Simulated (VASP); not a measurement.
# Sb3Au (Im-3m) in VASP: a series of runs

Sb3Au is run at these levels: r2SCAN; tasks: single point.

Program: VASP 6.6.1. These are calculated values, not measurements. Logs are shortened: lines on timing, memory, paths and dates and some standing lists are left out, and cuts for length are marked.

**1. The cell of the first run**

The structure is cubic, space group Im-3m (No. 229). Conventional cell: a = 5.671 Å, b = 5.671 Å, c = 5.671 Å, α = 90.00°, β = 90.00°, γ = 90.00°. Sb (site symmetry 4/mmm) has 4 Sb at 2.84 Å and 2 Au at 2.84 Å within 3.7 Å. Within 3.7 Å of Au (site symmetry m-3m) lie 6 Sb at 2.84 Å.

**2. Single point, r2SCAN (22.80 Å³/atom)**

The input, POSCAR:

```
Sb3Au
1.0
   -2.8356132899      2.8356132899      2.8356132899
    2.8356132899     -2.8356132899      2.8356132899
    2.8356132899      2.8356132899     -2.8356132899
Sb Au
3 1
Direct
    0.0000000000      0.5000000000      0.5000000000
    0.5000000000      0.0000000000      0.5000000000
    0.5000000000      0.5000000000      0.0000000000
    0.0000000000      0.0000000000      0.0000000000
```

The input, INCAR.step1:

```
  PREC = Accurate
  ENCUT = 520
  ISMEAR = 0
  SIGMA = 0.1
  LREAL = False
  LASPH = True
  NELM = 80
  NBANDS = 21
  GGA = PE
  ALGO = Normal
  EDIFF = 1E-4
  LWAVE = True
  LCHARG = False
```

The input, INCAR.step2:

```
  PREC = Accurate
  ENCUT = 520
  EDIFF = 1E-7
  ISMEAR = 0
  SIGMA = 0.1
  LREAL = False
  LASPH = True
  NELM = 80
  ALGO = Normal
  ISIF = 2
  LWAVE = False
  LCHARG = False
  METAGGA = R2SCAN
  LMIXTAU = True
  NBANDS = 21
  ISTART = 1
```

The input, KPOINTS:

```
Automatic mesh
0
Gamma
  10 10 10
```

Potentials or basis: VASP PAW PBE potentials, release 64 (Sb, Au).

Run with:

```bash
$ cat potpaw_PBE.64/Sb/POTCAR potpaw_PBE.64/Au/POTCAR > POTCAR
$ cp INCAR.step1 INCAR
$ mpirun -np 1 vasp_std > vasp.out
$ cp INCAR.step2 INCAR
$ mpirun -np 1 vasp_std > vasp.out
```

OUTCAR:

```text
PREC = Accurate
   ENCUT = 520
   EDIFF = 1E-7
   ISMEAR = 0
   LREAL = False
   LASPH = True
   NELM = 80
   ISIF = 2
   METAGGA = R2SCAN
   ISTART = 1

 ion  position               nearest neighbor table
   1  0.000  0.500  0.500-   2 2.84   3 2.84   4 2.84   4 2.84   3 2.84   2 2.84
   2  0.500  0.000  0.500-   1 2.84   3 2.84   4 2.84   3 2.84   4 2.84   1 2.84
   3  0.500  0.500  0.000-   1 2.84   2 2.84   4 2.84   2 2.84   1 2.84   4 2.84
   4  0.000  0.000  0.000-   1 2.84   2 2.84   3 2.84   1 2.84   2 2.84   3 2.84

  LATTYP: Found a body centered cubic cell.
 ALAT       =     5.6712265798

  Lattice vectors:

 A1 = (  -2.8356132899,   2.8356132899,   2.8356132899)
 A2 = (   2.8356132899,  -2.8356132899,   2.8356132899)
 A3 = (   2.8356132899,   2.8356132899,  -2.8356132899)

Analysis of symmetry for initial positions (statically):
=====================================================================
 Subroutine PRICEL returns:
 Original cell was already a primitive cell.

 Routine SETGRP: Setting up the symmetry group for a
 body centered cubic supercell.

 Subroutine GETGRP returns: Found 48 space group operations
 (whereof 48 operations were pure point group operations)
 out of a pool of 48 trial point group operations.

The static configuration has the point symmetry O_h .

Analysis of symmetry for dynamics (positions and initial velocities):
=====================================================================
 Subroutine PRICEL returns:
 Original cell was already a primitive cell.

 Routine SETGRP: Setting up the symmetry group for a
 body centered cubic supercell.

 Subroutine GETGRP returns: Found 48 space group operations
 (whereof 48 operations were pure point group operations)
 out of a pool of 48 trial point group operations.

The dynamic configuration has the point symmetry O_h .

 Subroutine INISYM returns: Found 48 space group operations
 (whereof 48 operations are pure point group operations),
 and found     1 'primitive' translations

----------------------------------------------------------------------------------------

                                     Primitive cell

  volume of cell :      91.2013

  direct lattice vectors                    reciprocal lattice vectors
    -2.835613290  2.835613290  2.835613290     0.000000000  0.176328698  0.176328698
     2.835613290 -2.835613290  2.835613290     0.176328698  0.000000000  0.176328698
     2.835613290  2.835613290 -2.835613290     0.176328698  0.176328698  0.000000000

  length of vectors
     4.911426289  4.911426289  4.911426289     0.249366436  0.249366436  0.249366436

  position of ions in fractional coordinates (direct lattice)
     0.000000000  0.500000000  0.500000000
     0.500000000  0.000000000  0.500000000
     0.500000000  0.500000000  0.000000000
     0.000000000  0.000000000  0.000000000

  ion indices of the primitive-cell ions
   primitive index   ion index
                 1           1
                 2           2
                 3           3
                 4           4

----------------------------------------------------------------------------------------

 KPOINTS: Automatic mesh

Automatic generation of k-mesh.
 Grid dimensions read from file:
 generate k-points for:   10   10   10

 Generating k-lattice:

  Cartesian coordinates                     Fractional coordinates (reciprocal lattice)
     0.000000000  0.017632870  0.017632870     0.100000000  0.000000000  0.000000000
     0.017632870  0.000000000  0.017632870     0.000000000  0.100000000  0.000000000
     0.017632870  0.017632870  0.000000000     0.000000000  0.000000000  0.100000000

  Length of vectors
     0.024936644  0.024936644  0.024936644

  Shift w.r.t. Gamma in fractional coordinates (k-lattice)
     0.000000000  0.000000000  0.000000000

 Subroutine IBZKPT returns following result:
 ===========================================

 Found     47 irreducible k-points:

 Following reciprocal coordinates:
            Coordinates               Weight
  0.000000  0.000000  0.000000      1.000000
  0.100000  0.000000  0.000000     12.000000
  0.200000  0.000000  0.000000     12.000000
  0.300000  0.000000  0.000000     12.000000
  0.400000  0.000000  0.000000     12.000000
  0.500000  0.000000  0.000000      6.000000
[... 16 lines left out ...]
  0.300000  0.300000  0.100000      8.000000
 -0.300000  0.300000  0.100000     24.000000
 [... further k-points ...]
   k-points           NKPTS =     47   k-points in BZ     NKDIM =     47   number of bands    NBANDS=     21
   number of dos      NEDOS =    301   number of ions     NIONS =      4
   total plane-waves  NPLWV =  64000
   dimension x,y,z NGX =    40 NGY =   40 NGZ =   40
   dimension x,y,z NGXF=    80 NGYF=   80 NGZF=   80
   ions per type =               3   1
   NGX,Y,Z   is equivalent  to a cutoff of  13.54, 13.54, 13.54 a.u.
   NGXF,Y,Z  is equivalent  to a cutoff of  27.08, 27.08, 27.08 a.u.
 SYSTEM =  unknown system
   PREC   = accura    normal or accurate (medium, high low for compatibility)
   ISTART =      1    job   : 0-new  1-cont  2-samecut
   ICHARG =      0    charge: 1-file 2-atom 10-const
   ISPIN  =      1    spin polarized calculation?
   LNONCOLLINEAR =      F non collinear calculations
   LSORBIT =      F    spin-orbit coupling
   LASPH  =      T    aspherical Exc in radial PAW
   ENCUT  =  520.0 eV  38.22 Ry    6.18 a.u.   9.13  9.13  9.13*2*pi/ulx,y,z
   NELM   =     80;   NELMIN=  2; NELMDL=  0     # of ELM steps
   EDIFF  = 0.1E-06   stopping-criterion for ELM
   LREAL  =      F    real-space projection
   EDIFFG = 0.1E-05   stopping-criterion for IOM
   NSW    =      0    number of steps for IOM
   IBRION =     -1    ionic relax: 0-MD 1-quasi-New 2-CG
   NFREE  =      0    steps in history (QN), initial steepest desc. (CG)
   ISIF   =      2    stress and relaxation
   ISYM   =      2    0-nonsym 1-usesym 2-fastsym
   POTIM  = 0.5000    time-step for ionic-motion
   TEBEG  =    0.0;   TEEND  =   0.0 temperature during run
   PSTRESS=    0.0 pullay stress
   NELECT =      26.0000    total number of electrons
   NUPDOWN=      -1.0000    fix difference up-down
   EMIN   =  10.00;   EMAX   =-10.00  energy-range for DOS
   EFERMI =   0.00;   METHOD = LEGACY
   ISMEAR =     0;   SIGMA  =   0.10  broadening in eV -4-tet -1-fermi 0-gaus
   EFERMI_NEDOS =   21; number of points for ismear=-14 and -15
   IALGO  =     38    algorithm
   IMIX   =      4    mixing-type and parameters
     AMIX     =   0.40;   BMIX     =  1.00
     AMIX_MAG =   1.60;   BMIX_MAG =  1.00
  volume/ion in A,a.u.               =      22.80       153.86
  Fermi-wavevector in a.u.,A,eV,Ry     =   1.077455  2.036094 15.795116  1.160908
  Thomas-Fermi vector in A             =   2.213367
   LORBIT       =      0    0 simple, 1 ext, 2 COOP (PROOUT), +10 PAW based schemes
   METAGGA = R2SCAN    functional components
   LHFCALC =     F    Hartree Fock is set to
   AEXX    =    0.0000 exact exchange contribution
   IVDW    =     0    specifies the selected vdW correction
   LEPSILON=     F    determine dielectric tensor
   LRPA    =     F    only Hartree local field effects (RPA)
 non-spin polarized calculation
 Gauss-broadening in eV      SIGMA  =   0.10
  energy-cutoff  :      520.00
  volume of cell :       91.20
 maximum number of plane-waves:      2491
 NGX is ok and might be reduce to    40
   NGX = 19   NGY = 19   NGZ = 19

 number of electron      26.0000000 magnetization

 Free energy of the ion-electron system (eV)
  ---------------------------------------------------
  ext. energy  EPLUGINS =         0.00000000
  ---------------------------------------------------
  free energy    TOTEN  =      -127.01266182 eV

  energy without entropy =     -127.00127150  energy(sigma->0) =     -127.00696666

 E-fermi :   9.4982     XC(G=0): -11.4814

 val. band max:        9.4905001748   @ k =   0.5000   0.0000   0.0000
 cond. band min:       9.5028702104   @ k =   0.2000   0.1000   0.0000
 fundamental gap:      0.0123700356
 Fermi energy:         9.4981505798

 k-point     1 :       0.0000    0.0000    0.0000
  band No.  band energies     occupation
      1      -4.6408      2.00000
      2       1.5426      2.00000
      3       1.5426      2.00000
      4       4.3910      2.00000
      5       4.3910      2.00000
      6       4.3910      2.00000
[... 13 lines left out ...]
     20      15.7117      0.00000
     21      15.7117      0.00000

 k-point     2 :       0.1000    0.0000    0.0000
  band No.  band energies     occupation
      1      -4.5463      2.00000
      2       1.2192      2.00000
      3       1.4824      2.00000
      4       4.1158      2.00000
      5       4.1863      2.00000
      6       4.4079      2.00000
[... 13 lines left out ...]
     20      15.2478      0.00000
     21      15.8659      0.00000

 k-point     3 :       0.2000    0.0000    0.0000
  band No.  band energies     occupation
      1      -4.2658      2.00000
      2       0.4601      2.00000
      3       1.3534      2.00000
      4       3.7539      2.00000
      5       3.9827      2.00000
      6       4.4561      2.00000
[... 13 lines left out ...]
     20      15.0784      0.00000
     21      16.2916      0.00000

 k-point     4 :       0.3000    0.0000    0.0000
  band No.  band energies     occupation
      1      -3.8105      2.00000
      2      -0.4531      2.00000
      3       1.2355      2.00000
      4       3.4619      2.00000
      5       3.5713      2.00000
      6       3.9470      2.00000
[... 13 lines left out ...]
     20      16.5627      0.00000
     21      16.8458      0.00000

 k-point     5 :       0.4000    0.0000    0.0000
  band No.  band energies     occupation
      1      -3.2133      2.00000
      2      -1.3612      2.00000
      3       1.1656      2.00000
      4       3.1548      2.00000
      5       3.2755      2.00000
      6       3.5817      2.00000
[... 13 lines left out ...]
     20      16.8257      0.00000
     21      17.0956      0.00000

 k-point     6 :       0.5000    0.0000    0.0000
  band No.  band energies     occupation
      1      -2.7348      2.00000
      2      -1.9491      2.00000
      3       1.1441      2.00000
      4       3.0009      2.00000
      5       3.2116      2.00000
      6       3.4533      2.00000
[... 13 lines left out ...]
     20      16.3268      0.00000
     21      16.6753      0.00000

 k-point     7 :       0.1000    0.1000    0.0000
  band No.  band energies     occupation
      1      -4.3588      2.00000
      2       0.7248      2.00000
      3       1.3311      2.00000
      4       3.9386      2.00000
      5       3.9974      2.00000
      6       4.4332      2.00000
[... 13 lines left out ...]
     20      15.3488      0.00000
     21      15.6398      0.00000
[... 291 lines left out ...]
      1      -3.1019      2.00000
      2      -0.8352      2.00000
      3      -0.1813      2.00000
      4       3.1618      2.00000
      5       3.6907      2.00000
      6       3.6974      2.00000
[... 13 lines left out ...]
     20      16.3968      0.00000
     21      17.0471      0.00000

 k-point    21 :       0.3000    0.2000    0.1000
  band No.  band energies     occupation
      1      -2.4802      2.00000
      2      -1.5287      2.00000
      3      -0.3932      2.00000
      4       2.8424      2.00000
      5       3.5078      2.00000
      6       3.6975      2.00000
[... 13 lines left out ...]
     20      15.2484      0.00000
     21      16.8382      0.00000

 k-point    22 :      -0.2000    0.2000    0.1000
  band No.  band energies     occupation
      1      -4.1761      2.00000
      2       0.1576      2.00000
      3       1.6276      2.00000
      4       3.6806      2.00000
      5       3.7346      2.00000
      6       4.0753      2.00000
[... 13 lines left out ...]
     20      15.8430      0.00000
     21      16.4267      0.00000

 k-point    23 :       0.3000    0.3000    0.1000
  band No.  band energies     occupation
      1      -1.9179      2.00000
      2      -1.9179      2.00000
      3      -0.7083      2.00000
      4       2.7444      2.00000
      5       3.5257      2.00000
      6       3.5257      2.00000
[... 13 lines left out ...]
     20      14.6646      0.00000
     21      15.8778      0.00000

 k-point    24 :      -0.3000    0.3000    0.1000
  band No.  band energies     occupation
      1      -3.7280      2.00000
      2      -0.5915      2.00000
      3       1.3310      2.00000
      4       3.3855      2.00000
      5       3.4177      2.00000
      6       4.0299      2.00000
[... 13 lines left out ...]
     20      16.6739      0.00000
     21      16.9445      0.00000

 [... further k-points ...]
[... 5 lines left out ...]
  --------------------------------------------------------------------------------------
  -------------------------------------------------------------------------------------
  Total        7.5223523      7.5223523      7.5223523     -0.0000000     -0.0000000      0.0000000
  in kB      132.1488080    132.1488080    132.1488080     -0.0000000     -0.0000000      0.0000000
  external PRESSURE =     132.1488080 kB  Pullay stress =       0.0000000 kB

 VOLUME and BASIS-vectors are now :
 -----------------------------------------------------------------------------
  energy-cutoff  :      520.00
  volume of cell :       91.20
      direct lattice vectors                 reciprocal lattice vectors
    -2.835613290  2.835613290  2.835613290     0.000000000  0.176328698  0.176328698
     2.835613290 -2.835613290  2.835613290     0.176328698  0.000000000  0.176328698
     2.835613290  2.835613290 -2.835613290     0.176328698  0.176328698  0.000000000

 POSITION                                       TOTAL-FORCE (eV/Angst)
 -----------------------------------------------------------------------------------
      2.83561      0.00000      0.00000        -0.000000      0.000000      0.000000
      0.00000      2.83561      0.00000         0.000000     -0.000000     -0.000000
      0.00000      0.00000      2.83561         0.000000     -0.000000      0.000000
      0.00000      0.00000      0.00000        -0.000000      0.000000     -0.000000
 -----------------------------------------------------------------------------------
    total drift:                               -0.000000      0.000000      0.000000

  FREE ENERGIE OF THE ION-ELECTRON SYSTEM (eV)
  ---------------------------------------------------
  free  energy   TOTEN  =      -127.0126618182 eV

  energy  without entropy=     -127.0012714983  energy(sigma->0) =     -127.00696666
```

It took 6.9 min on 1 thread of Intel Xeon Platinum 8488C (Sapphire Rapids), shared host; peak memory 0.3 GiB.

Results:

* Free energy: -127.0127 eV
* Pressure: 13.2 GPa
* Band gap on the k mesh: zero (bands 13 and 14 overlap by 3.87 eV)

Caveat: the cell stands under pressure; the PAW data sets were made with another functional, which shifts forces and pressure a little; spin-orbit coupling is left out, which moves the levels of the heavy elements.

[end of part 1 of 2]
